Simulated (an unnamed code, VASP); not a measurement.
# AlGaN2: VASP beside the unnamed code, part 2 of 2

One calculation is typed for both programs; each brings its own data sets. How far apart do they land? The cell is taken from a series of runs on this material, whose earlier steps may have relaxed, scaled, displaced or heated it; both programs get it as it stands.

VASP 6.6.1 and the unnamed code.

So far: The starting structure; the unnamed code: dielectric response, LDA.

### Step 3. VASP: dielectric response, LDA

Level of this step: LDA; plane waves and PAW (Al, Ga_d, N) (VASP).

The same cell, functional (in two slightly different forms) and mesh now go to VASP, with its own data sets.

Lines of VASP's logs that name or quote its potential files are left out.

Contents of INCAR:

```
SYSTEM = AlGaN2
PREC = Accurate
ENCUT = 520
EDIFF = 1E-08
NELM = 120
ISMEAR = 0
SIGMA = 0.01
LREAL = .FALSE.
ALGO = Normal
GGA = PW92
NBANDS = 19
LORBIT = 11
LWAVE = .FALSE.
LCHARG = .FALSE.
ISIF = 2
LEPSILON = .TRUE.
LASPH = .TRUE.
GGA_COMPAT = .FALSE.
```

Contents of POSCAR:

```
AlGaN2
1.0
    3.1452826441      0.0000000000      0.0000000000
   -1.5726413220      2.7238946718      0.0000000000
    0.0000000000      0.0000000000      5.0968937300
Al Ga N
1 1 2
Direct
    0.0000000000      0.0000000000      0.9992637700
    0.6666666667      0.3333333333      0.4971742100
    0.6666666667      0.3333333333      0.1118036400
    0.0000000000      0.0000000000      0.6281583900
```

Contents of KPOINTS:

```
Automatic mesh
0
Gamma
6 6 4
0 0 0
```

PAW data sets: Al, Ga_d and N (LDA family, release 64).

Command:

```
> mpirun -np 1 vasp_std
```

Numbers of over 12 decimals in the logs are rounded to 6 here.

Output:

```text
[banner, memory and clock lines left out]
running    1 mpi-ranks, on    1 nodes
 distrk:  each k-point on    1 cores,    1 groups
 distr:  one band on    1 cores,    1 groups

 POSCAR found type information on POSCAR AlGaN
 POSCAR found :  3 types and       4 ions
|                                                                             |
|               ----> ADVICE to this user running VASP <----                  |
|                                                                             |
|     You enforced a specific xc type in the INCAR file but a different       |
|     [... a line on the potential file left out ...]
|     I HOPE YOU KNOW WHAT YOU ARE DOING!                                     |
|                                                                             |

 LDA part: xc-table for (Slater(with rela. corr.)+PW92), standard interpolation
 POSCAR, INCAR and KPOINTS ok, starting setup
 FFT: planning ... GRIDC
 FFT: planning ... GRID_SOFT
 FFT: planning ... GRID
 WAVECAR not read
 entering main loop
       N       E                     dE             d eps       ncg     rms          rms(c)
DAV:   1     0.190355988452E+03    0.19036E+03   -0.12705E+04   932   0.204E+03
DAV:   2    -0.132229989749E+02   -0.20358E+03   -0.19308E+03  1058   0.436E+02
DAV:   3    -0.344003434927E+02   -0.21177E+02   -0.20934E+02  1066   0.118E+02
DAV:   4    -0.350135266053E+02   -0.61318E+00   -0.61155E+00  1206   0.204E+01
DAV:   5    -0.350222416388E+02   -0.87150E-02   -0.87092E-02  1086   0.235E+00    0.115E+01
DAV:   6    -0.304176559097E+02    0.46046E+01   -0.17530E+01  1389   0.554E+01    0.394E+00
DAV:   7    -0.304088534320E+02    0.88025E-02   -0.10311E+00  1001   0.827E+00    0.264E+00
DAV:   8    -0.303570089616E+02    0.51844E-01   -0.20162E-01  1218   0.453E+00    0.834E-01
DAV:   9    -0.303460542218E+02    0.10955E-01   -0.38964E-02  1301   0.315E+00    0.337E-01
DAV:  10    -0.303463064846E+02   -0.25226E-03   -0.65066E-03  1148   0.609E-01    0.969E-02
DAV:  11    -0.303462772482E+02    0.29236E-04   -0.26184E-04  1198   0.161E-01    0.330E-02
DAV:  12    -0.303462748137E+02    0.24345E-05   -0.31071E-05  1096   0.557E-02    0.215E-02
DAV:  13    -0.303462740333E+02    0.78042E-06   -0.38071E-06  1253   0.180E-02    0.124E-02
DAV:  14    -0.303462732266E+02    0.80672E-06   -0.39259E-06  1257   0.293E-02    0.269E-03
DAV:  15    -0.303462732697E+02   -0.43094E-07   -0.34211E-07  1039   0.439E-03    0.113E-03
DAV:  16    -0.303462732682E+02    0.14743E-08   -0.16497E-08   767   0.124E-03
   1 F= -.30346273E+02 E0= -.30346273E+02  d E =-.529880E-52
 Linear response reoptimize wavefunctions to high precision
DAV:   1    -0.303462732696E+02   -0.13551E-08   -0.59473E-09  1094   0.549E-04
DAV:   2    -0.303462732696E+02   -0.44565E-10   -0.18810E-10   579   0.104E-04
 Linear response G [H, r] |phi>, progress :
  Direction:   1
       N       E                     dE             d eps       ncg     rms
RMM:   1    -0.678386145516E+02   -0.67839E+02    0.16896E+02  1081   0.289E+02
RMM:   2    -0.729417066313E+02   -0.51031E+01   -0.18793E+02  1830   0.758E+01
RMM:   3    -0.746898661839E+02   -0.17482E+01   -0.12252E+01  1950   0.223E+01
RMM:   4    -0.747827082702E+02   -0.92842E-01   -0.10258E+00  2012   0.553E+00
RMM:   5    -0.747854982105E+02   -0.27899E-02   -0.75507E-02  2048   0.139E+00
RMM:   6    -0.747855550106E+02   -0.56800E-04   -0.76976E-03  2038   0.422E-01
RMM:   7    -0.747856696788E+02   -0.11467E-03   -0.19459E-03  2070   0.140E-01
RMM:   8    -0.747855983017E+02    0.71377E-04   -0.29250E-04  2045   0.533E-02
RMM:   9    -0.747856069283E+02   -0.86266E-05   -0.19708E-04  2064   0.250E-02
RMM:  10    -0.747855961344E+02    0.10794E-04   -0.50323E-05  2029   0.144E-02
RMM:  11    -0.747855973358E+02   -0.12014E-05   -0.60104E-05  1975   0.110E-02
RMM:  12    -0.747855971168E+02    0.21902E-06   -0.58814E-05  1808   0.984E-03
RMM:  13    -0.747855970754E+02    0.41401E-07   -0.53719E-05  1640   0.948E-03
RMM:  14    -0.747855971732E+02   -0.97789E-07   -0.53688E-05  1533   0.938E-03
RMM:  15    -0.747855973472E+02   -0.17403E-06   -0.59349E-05  1461   0.932E-03
 Linear response G [H, r] |phi>, progress :
  Direction:   2
       N       E                     dE             d eps       ncg     rms
RMM:   1    -0.663815003682E+02   -0.66382E+02    0.15076E+02  1085   0.290E+02
RMM:   2    -0.761293522812E+02   -0.97479E+01   -0.17873E+02  1818   0.760E+01
RMM:   3    -0.780712294446E+02   -0.19419E+01   -0.11964E+01  1948   0.226E+01
RMM:   4    -0.781907250048E+02   -0.11950E+00   -0.11089E+00  1996   0.567E+00
RMM:   5    -0.781990007220E+02   -0.82757E-02   -0.11200E-01  2041   0.155E+00
RMM:   6    -0.781990700401E+02   -0.69318E-04   -0.16650E-02  2035   0.515E-01
RMM:   7    -0.781993799563E+02   -0.30992E-03   -0.32488E-03  2058   0.172E-01
[...]
RMM:   5    -0.761683463187E+02    0.37556E-02   -0.45140E-02  2012   0.115E+00
RMM:   6    -0.761687064037E+02   -0.36008E-03   -0.10602E-02  1996   0.357E-01
RMM:   7    -0.761685279495E+02    0.17845E-03   -0.51791E-03  2036   0.126E-01
RMM:   8    -0.761680906189E+02    0.43733E-03   -0.22170E-04  2014   0.485E-02
RMM:   9    -0.761681249296E+02   -0.34311E-04   -0.47812E-04  2003   0.233E-02
RMM:  10    -0.761681022841E+02    0.22646E-04   -0.23408E-04  1963   0.148E-02
[...]
RMM:  10    -0.570011591027E+00   -0.32929E-07   -0.45928E-07  1567   0.890E-04
RMM:  11    -0.570011586943E+00    0.40833E-08   -0.34040E-07  1374   0.615E-04
RMM:  12    -0.570011587463E+00   -0.51972E-09   -0.31993E-07  1150   0.529E-04
RMM:  13    -0.570011594127E+00   -0.66641E-08   -0.38031E-07  1052   0.492E-04
RMM:  14    -0.570011589090E+00    0.50375E-08   -0.32545E-07  1000   0.484E-04
RMM:  15    -0.570011592458E+00   -0.33689E-08   -0.35663E-07   955   0.477E-04
RMM:  16    -0.570011589551E+00    0.29071E-08   -0.30903E-07   932   0.479E-04
 change of polarisation eV/A/(eV/A) component  2 :    -0.263     1.140    -0.074
 dielectric tensor                  component  2 :    -1.089     5.724    -0.306
 Linear response to external field (no local field effect), progress :
  Direction:   3
       N       E                     dE             d eps       ncg     rms          rms(c)
RMM:   1    -0.174286607904E+00   -0.17429E+00    0.18989E+00  1119   0.796E+00
RMM:   2    -0.534097681364E+00   -0.35981E+00   -0.73229E-02  1845   0.190E+00
RMM:   3    -0.540911585540E+00   -0.68139E-02   -0.15450E-02  1916   0.518E-01
RMM:   4    -0.541225933933E+00   -0.31435E-03   -0.83238E-04  1967   0.138E-01
RMM:   5    -0.541239931375E+00   -0.13997E-04   -0.11418E-04  1941   0.442E-02
RMM:   6    -0.541242584922E+00   -0.26535E-05   -0.20806E-05  1982   0.163E-02
RMM:   7    -0.541242942005E+00   -0.35708E-06   -0.34543E-06  1920   0.613E-03
RMM:   8    -0.541243063276E+00   -0.12127E-06   -0.11125E-06  1766   0.257E-03
RMM:   9    -0.541243063626E+00   -0.34935E-09   -0.32797E-07  1562   0.132E-03
RMM:  10    -0.541243087228E+00   -0.23602E-07   -0.42366E-07  1405   0.814E-04
RMM:  11    -0.541243074692E+00    0.12535E-07   -0.26399E-07  1215   0.655E-04
RMM:  12    -0.541243073018E+00    0.16748E-08   -0.24044E-07  1059   0.589E-04
RMM:  13    -0.541243073280E+00   -0.26198E-09   -0.24067E-07   985   0.568E-04
RMM:  14    -0.541243073864E+00   -0.58450E-09   -0.24670E-07   917   0.559E-04
RMM:  15    -0.541243074031E+00   -0.16661E-09   -0.25422E-07   902   0.557E-04
 change of polarisation eV/A/(eV/A) component  3 :    -0.046    -0.074     1.082
 dielectric tensor                  component  3 :    -0.191    -0.306     5.486
 Linear response to external field, progress :
  Direction:   1
       N       E                     dE             d eps       ncg     rms          rms(c)
RMM:   1    -0.147275567446E+00   -0.14728E+00    0.21489E+00  3407   0.815E+00
RMM:   2    -0.525524527401E+00   -0.37825E+00   -0.14943E-01  5983   0.204E+00    0.109E+00
RMM:   3    -0.518434896418E+00    0.70896E-02   -0.25503E-02  5793   0.839E-01    0.637E-01
RMM:   4    -0.535002029948E+00   -0.16567E-01   -0.14504E-02  5952   0.791E-01    0.568E-02
RMM:   5    -0.535421731346E+00   -0.41970E-03   -0.86258E-04  6189   0.203E-01    0.224E-02
RMM:   6    -0.535923215800E+00   -0.50148E-03   -0.74811E-05  6189   0.532E-02    0.596E-03
RMM:   7    -0.536089940038E+00   -0.16672E-03   -0.13514E-05  6204   0.171E-02    0.268E-03
RMM:   8    -0.536090348728E+00   -0.40869E-06   -0.27703E-06  6264   0.567E-03    0.256E-04
RMM:   9    -0.536095532225E+00   -0.51835E-05   -0.17388E-06  6358   0.213E-03    0.136E-04
RMM:  10    -0.536093924680E+00    0.16075E-05   -0.77519E-07  6271   0.106E-03    0.170E-05
RMM:  11    -0.536093594055E+00    0.33063E-06   -0.68417E-07  5596   0.644E-04    0.115E-05
RMM:  12    -0.536093652892E+00   -0.58837E-07   -0.41883E-07  4421   0.505E-04    0.515E-06
 change of polarisation eV/A/(eV/A) component  1 :     1.010    -0.000    -0.000
 dielectric tensor                  component  1 :     5.186    -0.000    -0.000
 Linear response to external field, progress :
  Direction:   2
       N       E                     dE             d eps       ncg     rms          rms(c)
RMM:   1    -0.147840038752E+00   -0.14784E+00    0.21432E+00  2119   0.804E+00
RMM:   2    -0.526264131291E+00   -0.37842E+00   -0.14510E-01  3712   0.202E+00    0.109E+00
RMM:   3    -0.518448448106E+00    0.78157E-02   -0.25262E-02  3589   0.837E-01    0.638E-01
RMM:   4    -0.535101373719E+00   -0.16653E-01   -0.14555E-02  3693   0.795E-01    0.580E-02
RMM:   5    -0.535343986272E+00   -0.24261E-03   -0.94012E-04  3847   0.203E-01    0.311E-02
RMM:   6    -0.535802314821E+00   -0.45833E-03   -0.94209E-05  3790   0.581E-02    0.632E-03
RMM:   7    -0.536054393161E+00   -0.25208E-03   -0.23495E-05  3835   0.204E-02    0.487E-03
RMM:   8    -0.536079156613E+00   -0.24763E-04   -0.57515E-06  3843   0.638E-03    0.625E-04
RMM:   9    -0.536097803068E+00   -0.18646E-04   -0.31759E-06  3849   0.240E-03    0.145E-04
RMM:  10    -0.536096371322E+00    0.14317E-05   -0.12802E-06  3908   0.110E-03    0.436E-05
RMM:  11    -0.536096489788E+00   -0.11847E-06   -0.80261E-07  3699   0.639E-04    0.115E-05
RMM:  12    -0.536096506040E+00   -0.16252E-07   -0.64054E-07  2832   0.491E-04    0.612E-06
 change of polarisation eV/A/(eV/A) component  2 :    -0.194     1.010     0.000
 dielectric tensor                  component  2 :    -0.805     5.186     0.000
 Linear response to external field, progress :
  Direction:   3
       N       E                     dE             d eps       ncg     rms          rms(c)
RMM:   1    -0.174286607904E+00   -0.17429E+00    0.18989E+00  1119   0.796E+00
RMM:   2    -0.534097684854E+00   -0.35981E+00   -0.73229E-02  1845   0.190E+00    0.115E+00
RMM:   3    -0.522640110658E+00    0.11458E-01   -0.43022E-02  1890   0.106E+00    0.642E-01
RMM:   4    -0.526734185383E+00   -0.40941E-02   -0.51347E-03  1855   0.508E-01    0.288E-01
RMM:   5    -0.539272902588E+00   -0.12539E-01   -0.26204E-03  1859   0.367E-01    0.407E-02
RMM:   6    -0.539525252805E+00   -0.25235E-03   -0.31125E-04  1930   0.102E-01    0.200E-02
RMM:   7    -0.539900036930E+00   -0.37478E-03   -0.25317E-05  1867   0.331E-02    0.455E-03
RMM:   8    -0.539946405722E+00   -0.46369E-04   -0.40701E-06  1954   0.103E-02    0.135E-03
RMM:   9    -0.539970168764E+00   -0.23763E-04    0.15689E-07  1918   0.308E-03    0.446E-04
RMM:  10    -0.539969376104E+00    0.79266E-06   -0.32535E-07  1968   0.139E-03    0.231E-04
RMM:  11    -0.539970195365E+00   -0.81926E-06    0.20498E-08  1932   0.821E-04    0.222E-05
RMM:  12    -0.539970227031E+00   -0.31666E-07   -0.12512E-08  1542   0.638E-04    0.839E-06
 change of polarisation eV/A/(eV/A) component  3 :    -0.044    -0.072     1.019
 dielectric tensor                  component  3 :    -0.182    -0.300     5.221
 Born effective charges drift removed
```

From OUTCAR (step 3):

```text
ion  position               nearest neighbor table
   1  0.000  0.000  0.999-   4 1.89   3 1.90   3 1.90   3 1.90   2 3.12   2 3.12   2 3.12   2 3.14
                             2 3.14   2 3.14
   2  0.667  0.333  0.497-   4 1.93   4 1.93   4 1.93   3 1.96   1 3.12   1 3.12   1 3.12   1 3.14
                             1 3.14   1 3.14
   3  0.667  0.333  0.112-   1 1.90   1 1.90   1 1.90   2 1.96
   4  0.000  0.000  0.628-   1 1.89   2 1.93   2 1.93   2 1.93

  LATTYP: Found a hexagonal cell.
 ALAT       =     3.1452826441
 C/A-ratio  =     1.6204883016

 Subroutine GETGRP returns: Found  6 space group operations
 (whereof  6 operations were pure point group operations)

The static configuration has the point symmetry C_3v.

 Found     24 irreducible k-points:

   k-points           NKPTS =     24   k-points in BZ     NKDIM =     24   number of bands    NBANDS=     19

   dimension x,y,z NGX =    24 NGY =   24 NGZ =   40
   dimension x,y,z NGXF=    48 NGYF=   48 NGZF=   80

   ENCUT  =  520.0 eV  38.22 Ry    6.18 a.u.   5.85  5.85  9.48*2*pi/ulx,y,z

   NELECT =      26.0000    total number of electrons

 k-points in reciprocal lattice and weights: Automatic mesh
   0.00000000  0.00000000  0.00000000       0.007
   0.16666667 -0.00000000  0.00000000       0.042
   0.33333333 -0.00000000  0.00000000       0.042
   0.50000000  0.00000000  0.00000000       0.021
   0.16666667  0.16666667  0.00000000       0.042
   0.33333333  0.16666667  0.00000000       0.083
   0.33333333  0.33333333  0.00000000       0.014
   0.00000000  0.00000000  0.25000000       0.014
   0.16666667 -0.00000000  0.25000000       0.042
[...]
0.33333333  0.16666667  0.50000000       0.083
   0.33333333  0.33333333  0.50000000       0.014

 average (electrostatic) potential at core
       1 -70.7066       2 -64.0335       3 -60.8217       4 -61.0513

  Total       -1.2199886     -1.2199886     -1.1744348     -0.0000000      0.0000000     -0.0000000
  in kB      -44.7621330    -44.7621330    -43.0907365     -0.0000000      0.0000000     -0.0000000
  external PRESSURE =     -44.2050009 kB  Pullay stress =       0.0000000 kB

  energy-cutoff  :      520.00
  volume of cell :       43.67
      direct lattice vectors                 reciprocal lattice vectors
     3.145282644  0.000000000  0.000000000     0.317936451  0.183560695  0.000000000
    -1.572641322  2.723894672  0.000000000     0.000000000  0.367121391  0.000000000
     0.000000000  0.000000000  5.096893730     0.000000000  0.000000000  0.196197930

 POSITION                                       TOTAL-FORCE (eV/Angst)
 -----------------------------------------------------------------------------------
      0.00000      0.00000      5.09314        -0.000000      0.000000      0.022450
      1.57264      0.90796      2.53404         0.000000     -0.000000      0.013732
      1.57264      0.90796      0.56985        -0.000000     -0.000000      0.118287
      0.00000      0.00000      3.20166         0.000000     -0.000000     -0.154469
 -----------------------------------------------------------------------------------
    total drift:                                0.000001      0.000000      0.000989

 MACROSCOPIC STATIC DIELECTRIC TENSOR (including local field effects in DFT)
 ------------------------------------------------------
           5.186377     0.000000    -0.000000
           0.000000     5.186377     0.000000
           0.000000     0.000000     5.220688
 ------------------------------------------------------

 PIEZOELECTRIC TENSOR (including local field effects)  for field in x, y, z        (C/m^2)
          XX          YY          ZZ          XY          YZ          ZX
  --------------------------------------------------------------------------------
  x     0.00000    -0.00000    -0.00000     0.14828    -0.00000    -0.46582
  y     0.14828    -0.14828     0.00000    -0.00000    -0.46582    -0.00000
  z    -0.39870    -0.39870     0.72449    -0.00000     0.00000     0.00000

 BORN EFFECTIVE CHARGES (including local field effects) (in |e|, cummulative output)
 ---------------------------------------------------------------------------------
 ion    1
    1     2.51168     0.00000    -0.00000
    2     0.00000     2.51168    -0.00000
    3    -0.00000     0.00000     2.80093
 ion    2
    1     2.61219     0.00000    -0.00000
    2     0.00000     2.61219    -0.00000
    3     0.00000     0.00000     2.57795
 ion    3
    1    -2.45354    -0.00000     0.00000
    2    -0.00000    -2.45354     0.00000
    3     0.00000     0.00000    -2.70699
 ion    4
    1    -2.67032    -0.00000    -0.00000
    2    -0.00000    -2.67032     0.00000
    3     0.00000     0.00000    -2.67189
```

### Step 4. Differences

Known differences besides the potentials themselves: fixed occupations in the unnamed code, narrow Gaussian smearing in VASP; VASP's response is taken on the typed mesh, the unnamed code refines its own for the field response alone; the cutoff is 420 eV in the unnamed code and 520 eV in VASP; VASP's log shows a relativistic correction to its local exchange, the unnamed code's none. Total energies have different zeros and are not compared.

Both answers:

```
quantity  unnamed  VASP  difference
   ε∞ xx    5.05  5.19     -2.58 %
   ε∞ yy    5.05  5.19     -2.58 %
   ε∞ zz    5.22  5.22     -0.06 %
```

### Step 5. Summary of results

- difference in ε∞ xx (dielectric response, LDA): -2.6 %

The difference in ε∞ xx is -2.6 % (dielectric response, LDA), within the 5 % picked in this series as the mark of a large difference. How closely two codes agree says nothing of how well the functional describes the real material.

[Lines on the potential files, build, host, timing and source positions are cut from VASP's logs without a mark.]

[Logs are printed without paths, hosts, clocks, repeated set-up lines and the standing remarks that a program may print on its own settings, such as how far it seeks lower states.]

[Hosts, paths, dates, database ids (printed as entryN), source tags and the programs' standing remarks are cut or masked in the printed files.]

[VASP runs that did not converge can be left out without a line of their own.]
